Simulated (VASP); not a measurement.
# SrMn2As2: how cutoff and mesh change the moments

How far do the magnetic moments of SrMn2As2 depend on cutoff and mesh? The starting structure is a computed structure from the Materials Project. The reference starts from antiferromagnetic moments, in one pattern that fits into this cell.

Program: VASP 6.6.1. Level of theory: Kohn-Sham DFT with plane waves and PAW; PBEsol. Results are calculated unless marked as measured.

### 1. The structure

It takes space group P-3m1 (No. 164, trigonal). The conventional cell has a = 4.076 Å, b = 4.076 Å, c = 7.351 Å, α = 90.00°, β = 90.00°, γ = 120.00°. Sr has 6 As at 3.14 Å nearest. Nearest to As lie 4 Mn at 2.43 to 2.48 Å and 3 Sr at 3.14 Å. Nearest to Mn lie 4 As at 2.43 to 2.48 Å. Farther neighbours are not listed.

Coordinates:

```cif
data_structure
_symmetry_space_group_name_H-M 'P 1'
_symmetry_Int_Tables_number 1
_cell_length_a 4.0763
_cell_length_b 4.0763
_cell_length_c 7.3515
_cell_angle_alpha 90.000
_cell_angle_beta 90.000
_cell_angle_gamma 120.000
_cell_volume 105.79
loop_
_atom_site_label
_atom_site_type_symbol
_atom_site_fract_x
_atom_site_fract_y
_atom_site_fract_z
_atom_site_occupancy
Sr1 Sr 0.00000 0.00000 0.00000 1
As2 As 0.33333 0.66667 0.28204 1
As3 As 0.66667 0.33333 0.71796 1
Mn4 Mn 0.33333 0.66667 0.61232 1
Mn5 Mn 0.66667 0.33333 0.38768 1
```

### 2. Reference run

Contents of INCAR:

```
SYSTEM = SrMn2As2
PREC = Accurate
ENCUT = 400
EDIFF = 1E-07
NELM = 200
ISMEAR = 1
SIGMA = 0.15
LREAL = .FALSE.
ALGO = Normal
GGA = PS
NBANDS = 31
ISPIN = 2
MAGMOM = 0 0 0 4.8 -4.8
LASPH = .TRUE.
LMAXMIX = 4
LORBIT = 11
LWAVE = .FALSE.
LCHARG = .FALSE.
KPAR = 8
```

Contents of POSCAR:

```
SrMn2As2
1.0
    4.0763099881      0.0000000000      0.0000000000
   -2.0381549941      3.5301880034      0.0000000000
    0.0000000000      0.0000000000      7.3514670000
Sr As Mn
1 2 2
Direct
    0.0000000000      0.0000000000      0.0000000000
    0.3333333333      0.6666666667      0.2820430000
    0.6666666667      0.3333333333      0.7179570000
    0.3333333333      0.6666666667      0.6123170000
    0.6666666667      0.3333333333      0.3876830000
```

Contents of KPOINTS:

```
Automatic mesh
0
Gamma
8 8 4
0 0 0
```

PAW data sets: Sr_sv, As and Mn_pv (PBE family, release 64).

The run is started by

```bash
> mpirun -np 8 vasp_std
```

The program printed:

```text
[banner, memory and clock lines left out]
running    8 mpi-ranks, on    1 nodes
 distrk:  each k-point on    1 cores,    8 groups
 distr:  one band on    1 cores,    1 groups

 POSCAR found type information on POSCAR SrAsMn
 POSCAR found :  3 types and       5 ions
|                                                                             |
|           W    W    AA    RRRRR   N    N  II  N    N   GGGG   !!!           |
|           W    W   A  A   R    R  NN   N  II  NN   N  G    G  !!!           |
|           W    W  A    A  R    R  N N  N  II  N N  N  G       !!!           |
|           W WW W  AAAAAA  RRRRR   N  N N  II  N  N N  G  GGG   !            |
|           WW  WW  A    A  R   R   N   NN  II  N   NN  G    G                |
|           W    W  A    A  R    R  N    N  II  N    N   GGGG   !!!           |
|                                                                             |
|     For optimal performance we recommend to set                             |
|       NCORE = 2 up to number-of-cores-per-socket                            |
|     NCORE specifies how many cores store one orbital (NPAR=cpu/NCORE).      |
|     This setting can greatly improve the performance of VASP for DFT.       |
|     The default, NCORE=1 might be grossly inefficient on modern             |
|     multi-core architectures or massively parallel machines. Do your        |
|     Unfortunately you need to use the default for GW and RPA                |
|     calculations (for HF NCORE is supported but not extensively tested      |
|     yet).                                                                   |
|                                                                             |

|                                                                             |
|               ----> ADVICE to this user running VASP <----                  |
|                                                                             |
|     You enforced a specific xc type in the INCAR file but a different       |
|     [... a line on the potential file left out ...]
|     I HOPE YOU KNOW WHAT YOU ARE DOING!                                     |
|                                                                             |

 LDA part: xc-table for (Slater+PW92), standard interpolation
 POSCAR, INCAR and KPOINTS ok, starting setup
 FFT: planning ... GRIDC
 FFT: planning ... GRID_SOFT
 FFT: planning ... GRID
 WAVECAR not read
 entering main loop
       N       E                     dE             d eps       ncg     rms          rms(c)
DAV:   1     0.389613508739E+03    0.38961E+03   -0.21500E+04  4780   0.127E+03
DAV:   2    -0.917144684235E+01   -0.39878E+03   -0.38195E+03  4526   0.375E+02
DAV:   3    -0.361500159705E+02   -0.26979E+02   -0.26221E+02  5430   0.100E+02
DAV:   4    -0.371847817322E+02   -0.10348E+01   -0.10296E+01  6923   0.169E+01
DAV:   5    -0.372091249063E+02   -0.24343E-01   -0.24332E-01  5598   0.223E+00    0.301E+01
DAV:   6    -0.381027163142E+02   -0.89359E+00   -0.57351E+01  5986   0.596E+01    0.256E+01
DAV:   7    -0.341311942020E+02    0.39715E+01   -0.33477E+01  5385   0.548E+01    0.137E+01
DAV:   8    -0.340567373268E+02    0.74457E-01   -0.34173E+00  5178   0.109E+01    0.747E+00
DAV:   9    -0.339260647841E+02    0.13067E+00   -0.10481E+00  5795   0.841E+00    0.239E+00
DAV:  10    -0.339434510522E+02   -0.17386E-01   -0.16841E-01  6221   0.205E+00    0.898E-01
DAV:  11    -0.339484602499E+02   -0.50092E-02   -0.19406E-02  5212   0.102E+00    0.350E-01
DAV:  12    -0.339502476192E+02   -0.17874E-02   -0.68796E-03  5777   0.481E-01    0.157E-01
DAV:  13    -0.339503021227E+02   -0.54503E-04   -0.51814E-04  5405   0.175E-01    0.931E-02
DAV:  14    -0.339502907755E+02    0.11347E-04   -0.20840E-04  6552   0.109E-01    0.425E-02
DAV:  15    -0.339502946612E+02   -0.38857E-05   -0.69989E-05  6033   0.494E-02    0.166E-02
DAV:  16    -0.339502954623E+02   -0.80113E-06   -0.86417E-06  5534   0.244E-02    0.987E-03
DAV:  17    -0.339502955687E+02   -0.10640E-06   -0.54360E-06  6540   0.151E-02    0.304E-03
DAV:  18    -0.339502955668E+02    0.18772E-08   -0.48729E-07  4445   0.503E-03
   1 F= -.33950296E+02 E0= -.33949818E+02  d E =-.143237E-02  mag=    -0.0000
```

Wall time 21 s (8 MPI ranks of AMD EPYC 9R45, shared host); peak memory 2.4 GiB; 2.5 min of CPU time.

Lines that name or quote the potential files are left out of all logs, and their timing lines are given in words.

OUTCAR, selected parts (step 2):

```text
ion  position               nearest neighbor table
   1  0.000  0.000  0.000-   2 3.14   3 3.14   3 3.14   2 3.14   3 3.14   2 3.14   4 3.70   5 3.70
                             5 3.70   4 3.70   4 3.70   5 3.70
   2  0.333  0.667  0.282-   4 2.43   5 2.48   5 2.48   5 2.48   1 3.14   1 3.14   1 3.14
   3  0.667  0.333  0.718-   5 2.43   4 2.48   4 2.48   4 2.48   1 3.14   1 3.14   1 3.14
   4  0.333  0.667  0.612-   2 2.43   3 2.48   3 2.48   3 2.48   5 2.88   5 2.88   5 2.88   1 3.70
                             1 3.70   1 3.70
   5  0.667  0.333  0.388-   3 2.43   2 2.48   2 2.48   2 2.48   4 2.88   4 2.88   4 2.88   1 3.70
                             1 3.70   1 3.70

  LATTYP: Found a hexagonal cell.
 ALAT       =     4.0763099881
 C/A-ratio  =     1.8034612239

 Subroutine GETGRP returns: Found 12 space group operations
 (whereof 12 operations were pure point group operations)

The static configuration has the point symmetry D_3d.

 Found     35 irreducible k-points:

   k-points           NKPTS =     35   k-points in BZ     NKDIM =     35   number of bands    NBANDS=     31

   dimension x,y,z NGX =    28 NGY =   28 NGZ =   48
   dimension x,y,z NGXF=    56 NGYF=   56 NGZF=   96

   ENCUT  =  400.0 eV  29.40 Ry    5.42 a.u.   6.65  6.65 11.99*2*pi/ulx,y,z

   NELECT =      46.0000    total number of electrons

 k-points in reciprocal lattice and weights: Automatic mesh
   0.00000000  0.00000000  0.00000000       0.004
   0.12500000  0.00000000  0.00000000       0.023
   0.25000000  0.00000000  0.00000000       0.023
   0.37500000  0.00000000  0.00000000       0.023
   0.50000000  0.00000000  0.00000000       0.012
   0.12500000  0.12500000  0.00000000       0.023
   0.25000000  0.12500000  0.00000000       0.047
   0.37500000  0.12500000  0.00000000       0.047
   0.25000000  0.25000000  0.00000000       0.023
[...]
0.25000000  0.25000000  0.50000000       0.023
   0.37500000  0.25000000  0.50000000       0.023

 average (electrostatic) potential at core
       1 -35.9973       2 -48.9852       3 -48.9852       4 -69.5791       5 -69.5791

 E-fermi :   5.0798

 spin component 1
 k-point     1 :       0.0000    0.0000    0.0000
  band No.  band energies     occupation
    ...
     17       2.0122      1.00000
     18       2.0122      1.00000
     19       3.2146      1.00000
     20       3.2146      1.00000
     21       4.4258      1.00000
     22       5.3380     -0.01764
     23       5.3380     -0.01764
     24       6.1915     -0.00000
     25       6.1915     -0.00000
     26       6.2456     -0.00000
    ...

 k-point     2 :       0.1250    0.0000    0.0000
  band No.  band energies     occupation
    ...
     18       2.0250      1.00000
     19       3.0216      1.00000
     20       3.1994      1.00000
     21       4.3709      1.00000
     22       4.8260      1.01888
     23       5.1256      0.25484
     24       5.5936     -0.00001
     25       6.1741     -0.00000
     26       6.5786     -0.00000
     27       6.9438     -0.00000
    ...

 k-point     3 :       0.2500    0.0000    0.0000
  band No.  band energies     occupation
    ...
     19       2.7476      1.00000
     20       3.1652      1.00000
     21       3.8284      1.00000
     22       4.2638      1.00000
     23       4.6164      1.00006
     24       5.1466      0.16166
     25       6.1490     -0.00000
     26       6.2598     -0.00000
     27       6.8440     -0.00000
     28       7.1645     -0.00000
    ...

 k-point     4 :       0.3750    0.0000    0.0000
  band No.  band energies     occupation
    ...
     20       3.1344      1.00000
     21       3.2310      1.00000
     22       3.8948      1.00000
     23       4.1103      1.00000
     24       4.9462      1.00976
     25       5.9714     -0.00000
     26       6.0715     -0.00000
     27       6.1816     -0.00000
     28       6.9098     -0.00000
     29       7.9328     -0.00000
    ...

 k-point     5 :       0.5000    0.0000    0.0000
  band No.  band energies     occupation
    ...
     20       2.9509      1.00000
     21       3.1232      1.00000
     22       3.6671      1.00000
     23       3.8856      1.00000
     24       4.9253      1.02797
     25       5.8243     -0.00000
     26       5.9708     -0.00000
     27       6.0154     -0.00000
     28       6.8416     -0.00000
     29       7.9347     -0.00000
    ...

 k-point     6 :       0.1250    0.1250    0.0000
  band No.  band energies     occupation
    ...
     19       2.8314      1.00000
     20       3.1187      1.00000
     21       4.1623      1.00000
     22       4.2058      1.00000
     23       4.7181      1.00170
     24       5.3060     -0.02729
     25       6.1188     -0.00000
     26       6.4316     -0.00000
     27       6.8840     -0.00000
     28       7.1556     -0.00000
    ...

  Total        0.5819339      0.5819339     -2.2360768     -0.0000000      0.0000000     -0.0000000
  in kB        8.8134347      8.8134347    -33.8655592     -0.0000000      0.0000000     -0.0000000
  external PRESSURE =      -5.4128966 kB  Pullay stress =       0.0000000 kB

  energy-cutoff  :      400.00
  volume of cell :      105.79
      direct lattice vectors                 reciprocal lattice vectors
     4.076309988  0.000000000  0.000000000     0.245319910  0.141635516  0.000000000
    -2.038154994  3.530188003  0.000000000     0.000000000  0.283271032  0.000000000
     0.000000000  0.000000000  7.351467000     0.000000000  0.000000000  0.136027272

 POSITION                                       TOTAL-FORCE (eV/Angst)
 -----------------------------------------------------------------------------------
      0.00000      0.00000      0.00000        -0.000000      0.000000      0.000000
     -0.00000      2.35346      2.07343        -0.000000      0.000000      0.001512
      2.03815      1.17673      5.27804        -0.000000     -0.000000     -0.001512
     -0.00000      2.35346      4.50143         0.000000     -0.000000     -0.341039
      2.03815      1.17673      2.85004         0.000000      0.000000      0.341039
 -----------------------------------------------------------------------------------
    total drift:                               -0.000000      0.000000      0.000000

  FREE ENERGIE OF THE ION-ELECTRON SYSTEM (eV)
  ---------------------------------------------------
  free  energy   TOTEN  =       -33.9502955668 eV

  energy  without entropy=      -33.9488631977  energy(sigma->0) =      -33.94981811

 total charge
# of ion       s       p       d       tot
------------------------------------------
    1        2.014   5.744   0.247   8.005
    2        1.203   1.641   0.041   2.884
    3        1.203   1.641   0.041   2.884
    4        0.296   6.264   5.032  11.592
    5        0.296   6.264   5.032  11.592
--------------------------------------------------
tot          5.012  21.554  10.392  36.958

 magnetization (x)
# of ion       s       p       d       tot
------------------------------------------
    1        0.000   0.000   0.000   0.000
    2        0.000   0.028  -0.010   0.018
    3       -0.000  -0.028   0.010  -0.018
    4        0.040   0.053   3.325   3.419
    5       -0.040  -0.053  -3.325  -3.419
--------------------------------------------------
tot          0.000   0.000  -0.000  -0.000

[... 1 further part left out ...]
```

The run shows no gap at this level; if that holds and bands cross the Fermi level widely, this k-mesh is coarse for it. The PAW data sets were made with PBE, which is usual practice but a small mismatch for other functionals.

Reference: the moments inside the Mn spheres have a mean size of 3.42 μB, and the cell carries 0.00 μB, with no gap.

### 3. Run with a 5×5×3 mesh

Against step 2 the input has a 5×5×3 mesh.

INCAR is that of step 2.

POSCAR is that of step 2.

Contents of KPOINTS:

```
Automatic mesh
0
Gamma
5 5 3
0 0 0
```

The run is started by

```bash
> mpirun -np 8 vasp_std
```

The program printed:

```text
[banner, memory and clock lines left out]
running    8 mpi-ranks, on    1 nodes
[...]
[... a notice as in an earlier step ...]

 [... a notice as in an earlier step ...]

 LDA part: xc-table for (Slater+PW92), standard interpolation
 POSCAR, INCAR and KPOINTS ok, starting setup
[...]
entering main loop
       N       E                     dE             d eps       ncg     rms          rms(c)
DAV:   1     0.385359663238E+03    0.38536E+03   -0.21610E+04  1656   0.127E+03
DAV:   2    -0.970769066693E+01   -0.39507E+03   -0.37837E+03  1538   0.373E+02
DAV:   3    -0.362111468727E+02   -0.26503E+02   -0.25812E+02  1895   0.994E+01
DAV:   4    -0.371818698321E+02   -0.97072E+00   -0.96549E+00  2379   0.163E+01
[...]
DAV:  16    -0.339645746197E+02   -0.79400E-06   -0.90454E-06  1923   0.249E-02    0.954E-03
DAV:  17    -0.339645744158E+02    0.20390E-06   -0.46756E-06  2219   0.154E-02    0.311E-03
DAV:  18    -0.339645743890E+02    0.26776E-07   -0.48615E-07  1513   0.453E-03
   1 F= -.33964574E+02 E0= -.33968215E+02  d E =0.109225E-01  mag=    -0.0000
```

Elapsed: 11 s, on 8 MPI ranks; peak memory 2 GiB; 80 s of CPU time.

From OUTCAR (step 3):

```text
  Total        0.6698887      0.6698887     -2.3147701     -0.0000000      0.0000000      0.0000000
  in kB       10.1455173     10.1455173    -35.0573747     -0.0000000      0.0000000      0.0000000
  external PRESSURE =      -4.9221134 kB  Pullay stress =       0.0000000 kB

 POSITION                                       TOTAL-FORCE (eV/Angst)
 -----------------------------------------------------------------------------------
      0.00000      0.00000      0.00000        -0.000000      0.000000      0.000000
     -0.00000      2.35346      2.07343        -0.000000     -0.000000      0.008295
      2.03815      1.17673      5.27804         0.000000      0.000000     -0.008295
     -0.00000      2.35346      4.50143         0.000000     -0.000000     -0.354434
      2.03815      1.17673      2.85004        -0.000000      0.000000      0.354434
 -----------------------------------------------------------------------------------
    total drift:                               -0.000000      0.000000      0.000000

  FREE ENERGIE OF THE ION-ELECTRON SYSTEM (eV)
  ---------------------------------------------------
  free  energy   TOTEN  =       -33.9645743890 eV

  energy  without entropy=      -33.9754968927  energy(sigma->0) =      -33.96821522

 magnetization (x)
# of ion       s       p       d       tot
------------------------------------------
    1        0.000   0.000   0.000   0.000
    2        0.000   0.025  -0.010   0.016
    3       -0.000  -0.025   0.010  -0.016
    4        0.040   0.054   3.335   3.430
    5       -0.040  -0.054  -3.335  -3.430
--------------------------------------------------
tot          0.000   0.000   0.000   0.000

[... 1 part as in an earlier step ...]

[... 2 further parts left out ...]
[key lines of the parts left out:]
E-fermi :   5.0536
```

A 5×5×3 mesh: the moments inside the Mn spheres have a mean size of 3.43 μB, and the cell carries 0.00 μB, with no gap.

### 4. Run with a 12×12×6 mesh

Against step 2 the input has a 12×12×6 mesh.

INCAR is that of step 3.

POSCAR is that of step 3.

Contents of KPOINTS:

```
Automatic mesh
0
Gamma
12 12 6
0 0 0
```

The run is started by

```bash
> mpirun -np 8 vasp_std
```

The program printed:

```text
[... set-up lines as in an earlier step ...]
 entering main loop
       N       E                     dE             d eps       ncg     rms          rms(c)
DAV:   1     0.384041352817E+03    0.38404E+03   -0.21446E+04 13784   0.127E+03
DAV:   2    -0.935944121785E+01   -0.39340E+03   -0.37726E+03 12852   0.374E+02
DAV:   3    -0.361557817718E+02   -0.26796E+02   -0.26043E+02 15541   0.995E+01
DAV:   4    -0.371818060928E+02   -0.10260E+01   -0.10200E+01 19544   0.167E+01
[...]
DAV:  16    -0.339483992236E+02   -0.77479E-06   -0.89895E-06 15196   0.249E-02    0.107E-02
DAV:  17    -0.339483993429E+02   -0.11927E-06   -0.65261E-06 19378   0.168E-02    0.336E-03
DAV:  18    -0.339483993602E+02   -0.17244E-07   -0.60481E-07 12781   0.553E-03
   1 F= -.33948399E+02 E0= -.33947821E+02  d E =-.173632E-02  mag=    -0.0000
```

Wall time 42 s (8 MPI ranks); peak memory 3.9 GiB.

(Continued in part 2 of 2.)

[Lines on the potential files, build, host, timing and source positions are cut from VASP's logs without a mark.]

[Logs are printed without paths, hosts, clocks, repeated set-up lines and the standing remarks that a program may print on its own settings, such as how far it seeks lower states.]

[Hosts, paths, dates, database ids (printed as entryN), source tags and the programs' standing remarks are cut or masked in the printed files.]
